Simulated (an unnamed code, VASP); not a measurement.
# GaSb: VASP beside the unnamed code, part 2 of 2

One calculation is typed for both programs; each brings its own data sets. How far apart do they land? The cell is taken from a series of runs on this material, whose earlier steps may have relaxed, scaled, displaced or heated it; both programs get it as it stands.

VASP 6.6.1 and the unnamed code.

So far: The structure; VASP: relaxation of cell and atoms, r2SCAN with rVV10.

### 3. The unnamed code: relaxation of cell and atoms, r2SCAN with rVV10

Level of this step: the unnamed code beside VASP: Kohn-Sham DFT, plane waves, r2SCAN with rVV10 (unnamed code).

The unnamed code runs on its default PAW (the set named soft_2) files.

The same cell, functional, mesh and smearing now go to the unnamed code, which takes its cutoff from its data sets.

input.yaml

```yaml
crystal:
  lattice:
    - [0.0, 3.059, 3.059]
    - [3.059, 0.0, 3.059]
    - [3.059, 3.059, 0.0]
  atoms:
    - { symbol: Ga, position: [0.0, 0.0, 0.0] }
    - { symbol: Sb, position: [0.25, 0.25, 0.25] }
kpoints:
  mp_grid: { grid: [10, 10, 10] }
hamiltonian:
  xc: r2scan
  dispersion: rvv10
scf:
  occupations: { method: gaussian, width: 0.1 }
output:
  forces: true
  stress: true
  eigenvalues: true
relax:
  adjacent_minimum: "off"
  f_tol: 0.005
  max_steps: 60
  cell: { stress_tol: 0.03 }
```

Launch:

```sh
> dft run input.yaml --threads 4 --pin off --max-ram 8192MiB --backend cpu --events-out ev --progress --plain --runs-dir out
```

Numbers of over 12 decimals in the logs are rounded to 6 here.

The program printed:

```text
Engine: dft, aarch64-unknown-linux-gnu
Pseudopotentials: kind: paw
Pseudopotential: Ga, paw, valence charge 13, recommended cutoff 500 eV (meta_gga), Ga.paw
Pseudopotential: Sb, paw, valence charge 15, recommended cutoff 500 eV (meta_gga), Sb.paw
Functional definition: r2SCAN+rVV10
  parameter k0 = 0.174
  parameter k1 = 0.065
  parameter a1 = 4.9479
  exchange = r2scan_x(k0 = k0, k1 = k1, a1 = a1)
  correlation = r2scan_c + rvv10(11.95, 0.0093)
Crystal: 2 atoms, lattice volume = 57.249 Å³
Basis set: ecut = 500 eV, 1459 PW (Γ), exchange–correlation on 144×144×144 points (64 copies of the dense FFT grid, shifted against one another)
Bands: 18, of which v1, the nominal top of the filled ones, is band 14 counted from 1 (13 counted from 0)
Symmetry: 24 space group operations
Space group: F-43m (ITA 216), of the structure as read, at distance tolerance 3.9e-5 Å
k-points: 47 of 1000 (time reversal used)
Non-local potential: Ga, projectors of the file, l = 0: 2, l = 1: 2, l = 2: 3, l = 3: 1
Non-local potential: Sb, projectors of the file, l = 0: 2, l = 1: 2, l = 2: 2, l = 3: 2
PAW form: soft (Blöchl's): semilocal exchange-correlation on the pseudo side does not see the compensation charge
rVV10 density: all electrons in the spheres
PAW frozen core: Ga, regenerated for the run's functional (the file was generated under x = pbe(κ = 0.804, μ = 0.219515), c = pbe(β = 0.066725))
PAW frozen core: Sb, regenerated for the run's functional (the file was generated under x = pbe(κ = 0.804, μ = 0.219515), c = pbe(β = 0.066725))
PAW one-centre angular grid: Ga, 590 points (default); XC on 160 Gauss nodes
PAW one-centre angular grid: Sb, 590 points (default); XC on 160 Gauss nodes
Initial density: superposition of atomic densities (neutral atoms: chi_scale 0, normalization atom), corrected by the library's trained network
Initial wavefunctions: pseudopotential atomic-orbital guess
Functional: x = r2scan, c = r2scan + rvv10(b = 11.95, C = 0.0093); τ floored in thin density (d = 2e-4 eV/Å³)
SCF iter   1: F=—  HF=-10286.682533 eV  |F-HF|=—  |Δ(HF+E_count)|=         —  Δρ=7.48e-3  dr2=1.52e-2  dr2_τ=3.15e-3  ethr=1.77e-3  ⟨swp⟩=5.7  Hψ=4302  notcnv=0
preconditioner: auto → none  [insulator: Δε(μ)=0.389 eV  Ē_g=15.337 eV  σ=0.100 eV  W_gap=0.99  n_scr=14 (ndim 8)  ℏωp=20.8 eV  f_vac=0.093  D(μ)=0.00/eV (n_scr^D=0)  ε∞_Penn≈2.8]
SCF iter   2: F=—  HF=-10286.690400 eV  |F-HF|=—  |Δ(HF+E_count)|=   7.87e-3  Δρ=2.05e-3  dr2=2.18e-3  dr2_τ=3.58e-5  ethr=5.44e-5  ⟨swp⟩=2.0  Hψ=1833  notcnv=0
SCF iter   3: F=—  HF=-10286.689728 eV  |F-HF|=—  |Δ(HF+E_count)|=   6.72e-4  Δρ=1.61e-3  dr2=5.30e-4  dr2_τ=6.87e-6  ethr=7.79e-6  ⟨swp⟩=2.0  Hψ=1269  notcnv=0
SCF iter   4: F=—  HF=-10286.689893 eV  |F-HF|=—  |Δ(HF+E_count)|=   1.66e-4  Δρ=3.16e-4  dr2=1.99e-5  dr2_τ=5.87e-7  ethr=1.89e-6  ⟨swp⟩=2.0  Hψ=968  notcnv=0
SCF iter   5: F=—  HF=-10286.689902 eV  |F-HF|=—  |Δ(HF+E_count)|=   8.16e-6  Δρ=2.69e-5  dr2=2.42e-7  dr2_τ=2.65e-9  ethr=7.09e-8  ⟨swp⟩=2.8  Hψ=1249  notcnv=0
SCF iter   6: F=-10286.689902 eV  HF=-10286.689902 eV  |F-HF|=3.89e-10  |Δ(HF+E_count)|=   9.33e-8  Δρ=5.10e-6  dr2=9.40e-9  dr2_τ=1.30e-10  ethr=3.57e-10  ⟨swp⟩=6.9  Hψ=3983  notcnv=0
SCF 1 converged in 6 iterations: F = -10286.689902 eV  dr2 = 9.40e-9
  greatest PAW one-centre occupation: 0.993 electrons in one spin orbital (limit 2), on the Ga atom at site 0 (counted from 0), in its partial waves of l = 2
relax step   1: F+E_penalty+E_count = -10286.68990162 eV  Δ(F+E_penalty+E_count) = +0.000e0 eV  max|allowed force component| = 1.758e-16 eV/Å  Δτ_max = 0.0000 Å  P = -0.365 GPa  Ω = 57.249 Å³  (6 SCF iters, dr2 threshold 1.00e-7 eV, accepted)
[...]
relax step   2: F+E_penalty+E_count = -10286.69035436 eV  Δ(F+E_penalty+E_count) = -4.527e-4 eV  max|allowed force component| = 4.857e-17 eV/Å  Δτ_max = 0.0000 Å  P = +0.159 GPa  Ω = 56.712 Å³  energy of the carried Pulay correction = +1.000e-4 eV  (5 SCF iters, dr2 threshold 2.00e-7 eV, accepted)
[...]
relax step   3: F+E_penalty+E_count = -10286.69040326 eV  Δ(F+E_penalty+E_count) = -4.890e-5 eV  max|allowed force component| = 3.816e-17 eV/Å  Δτ_max = 0.0000 Å  P = -0.002 GPa  Ω = 56.874 Å³  energy of the carried Pulay correction = +6.974e-5 eV  (4 SCF iters, dr2 threshold 6.32e-8 eV, accepted)
[...]
relax step   4: F+E_penalty+E_count = -10286.69033341 eV  Δ(F+E_penalty+E_count) = +6.985e-5 eV  max|allowed force component| = 4.626e-17 eV/Å  Δτ_max = 0.0000 Å  P = -0.003 GPa  Ω = 56.874 Å³  stress off target by 3.03e-3 GPa  SCF on the basis re-selected at this cell (its energy is not comparable with the rows above)  (5 SCF iters)
basis re-selected at this cell: Δ(F+E_penalty+E_count) = +6.985e-5 eV, ΔP = -0.001 GPa vs the last step (what re-selecting the basis moved, of the pressure what is left beyond the Pulay correction that the steps carried, after the strain that the cell walked since its last selection, with what the two solves' SCF thresholds leave and, on support functions, any second-order correction that the steps lacked; it is no m [...]
SCF converged after 5 iterations
Free energy (F): -10286.690333 eV
Harris-Foulkes:  -10286.690333 eV  (|F-HF|=0.00e0)
Internal energy: -10286.690333 eV  (E = F + TS)
E sigma→0 (E₀):  -10286.690333 eV
Entropy (-TS):   -0.000000 eV (-0.000 meV/atom)
Fermi energy:    7.856594 eV
--- Per-component energies (eV) ---
  E_band       = -277.875912
  E_kinetic    = 321.584906
  E_local      = -3907.047747  (includes V_loc(G=0)·N_el)
  E_nonlocal   = 790.131339
  E_hartree    = 1800.799196
  E_xc         = -186.184918
  E_vxc        = -161.145428  (∫ρ·V_xc dr)
  E_paw        = -6606.436391  (= ΣΔE_a)
  E_vpaw       = -933.058354  (= ΣTr[D̂ρ^β])
  E_aug_tail   = -0.000014  (compensation charges beyond the density's cutoff)
  E_vtau       = 10.060975  (kinetic-family band-sum trace: ∫τ·v_τ [+ j·A + Jᵃ·Aᵃ] dr)
  E_ewald      = -2499.389670
  E_core_change = -0.147033  (= ΣΔE_core)
  E_smearing   = -0.000000  (= −TS)
  E_closure    = -0.000000  (closes the sum)
  Σ components = -10286.690333   (vs F -10286.690333, Δ=0.00e0)
--- Forces (eV/Å), atoms counted from 1 ---
  atom   1  Ga     0.00000000    -0.00000000    -0.00000000
  atom   2  Sb    -0.00000000    -0.00000000     0.00000000
  max |Σ_I F_I| component: 3.24e-17 eV/Å
--- Stress (GPa, compression-positive) ---
       -0.003035      -0.000000      -0.000000
       -0.000000      -0.003035       0.000000
        0.000000       0.000000      -0.003035
  P = ⅓ Tr σ = -0.0030 GPa (-0.030 kbar)
--- Band table (eV; the first three rows and the last of 47) ---
  k-point 0: bands = [... 10 lower, -4.3918, 7.5909, 7.5909, 7.5909, 8.1021, 10.5680, 10.5680, 10.5680]
  k-point 1: bands = [... 10 lower, -4.2820, 6.0831, 7.4094, 7.4094, 8.9002, 10.8184, 10.8184, 11.0329]
  k-point 2: bands = [... 10 lower, -3.9624, 4.3083, 7.0349, 7.0349, 8.8387, 11.3008, 11.3008, 12.4322]
  k-point 46: bands = [... 10 lower, -1.7085, 0.6563, 4.1307, 4.3418, 10.9976, 11.2718, 13.3760, 13.4001]
--- Relaxed structure (3 steps of the walk, 3 accepted, 1 SCFs on fresh bases) ---
  F+E_penalty+E_count = -10286.69033341 eV   max|allowed force component| = 4.626e-17 eV/Å   (the final SCF, on the basis selected at the relaxed cell)
  cell:  # Å, volume = 56.8740 Å³
    - [0, 3.052305, 3.052305]
    - [3.052305, 0, 3.052305]
    - [3.052305, 3.052305, 0]
  atoms:
    - { symbol: Ga, position: [0, 0, 0] }
    - { symbol: Sb, position: [0.25, 0.25, 0.25] }
```

Run time: 14 s. Hardware: 4 threads of Arm Neoverse V2, shared host; peak memory 0.64 GiB.

Reading the cycles: dr2 is the Hartree energy of the density residual (eV), the measure of convergence; HF is the Harris–Foulkes estimate of the energy, which meets the free energy F at convergence.

### 4. Side by side

Known differences besides the potentials themselves: VASP keeps PBE cores, the unnamed code makes them for the functional; the data sets hold 28 valence electrons in the unnamed code (on its default PAW (the set named soft_2) files) and 18 in VASP; the cutoff is 500 eV in the unnamed code and 550 eV in VASP; the unnamed code adds a Pulay correction to the stress that steers its cell, VASP none. Total energies have different zeros and are not compared.

Both answers:

```tsv
quantity	unnamed code	VASP	difference
volume (Å³)	56.87	57.05	-0.31 %
edge a after relaxation, in the typed setting (Å)	4.317	4.321	-0.10 %
```

### 5. What came out

```
difference in volume (relaxation of cell and atoms, r2SCAN with rVV10) : -0.31 %
```

**Reading.** The difference in volume is -0.31 % (relaxation of cell and atoms, r2SCAN with rVV10), within the 1.2 % picked in this series as the mark of a large difference, as far as the stopping tolerances let one tell. The data sets hold unlike numbers of valence electrons (28 in the unnamed code and 18 in VASP), so part of the differences may come from the potentials. Such differences can come from data sets, numerical settings and the points named under the comparisons, not from the functional's error against experiment.

[Lines on the potential files, build, host, timing and source positions are cut from VASP's logs without a mark.]

[Logs are printed without paths, hosts, clocks, repeated set-up lines and the standing remarks that a program may print on its own settings, such as how far it seeks lower states.]

[Hosts, paths, dates, database ids (printed as entryN), source tags and the programs' standing remarks are cut or masked in the printed files.]

[VASP runs that did not converge can be left out without a line of their own.]
